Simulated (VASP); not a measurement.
**YCu: single point with PBEsol**

The system is YCu.

```
Y Cu
1.0
     3.45812    0.00000    0.00000
     0.00000    3.45812    0.00000
     0.00000    0.00000    3.45812
Y Cu
1 1
Cartesian
  0.0000 0.0000 0.0000
  1.7291 1.7291 1.7291
```

```yaml
Program: VASP 6.6.1
Task: single point
Functional: PBEsol
Potentials_or_basis: VASP PAW PBE potentials, release 64 (Y_sv, Cu)
Cutoff: 520 eV
k_mesh: 9 × 9 × 9
Occupations: fermi-dirac, width 0.05 eV
Spin: no spin polarisation
Dipole_correction: no
Further_INCAR_settings: ALGO = Normal; EDIFF = 1e-06; NBANDS = 18
```

The pressure is -2.3 GPa and the band gap on the k mesh is zero (bands 11 and 12 overlap by 2.04 eV).

Levels at points of the mesh, in eV from the Fermi level:
| k point | band 8 | band 9 | band 10 | band 11 | band 12 | band 13 | band 14 | band 15 |
| --- | --- | --- | --- | --- | --- | --- | --- | --- |
| (0.00, 0.00, 0.00) | -2.88 | -2.88 | -2.88 | 0.47 | 0.47 | 4.79 | 4.79 | 4.79 |

It took 17 s on 1 thread of Intel(R) Xeon(R) 6975P-C (Granite Rapids), on a shared host, peak memory 0.18 GiB.

Caveat: the PAW data sets were made with another functional, which shifts forces and pressure a little.
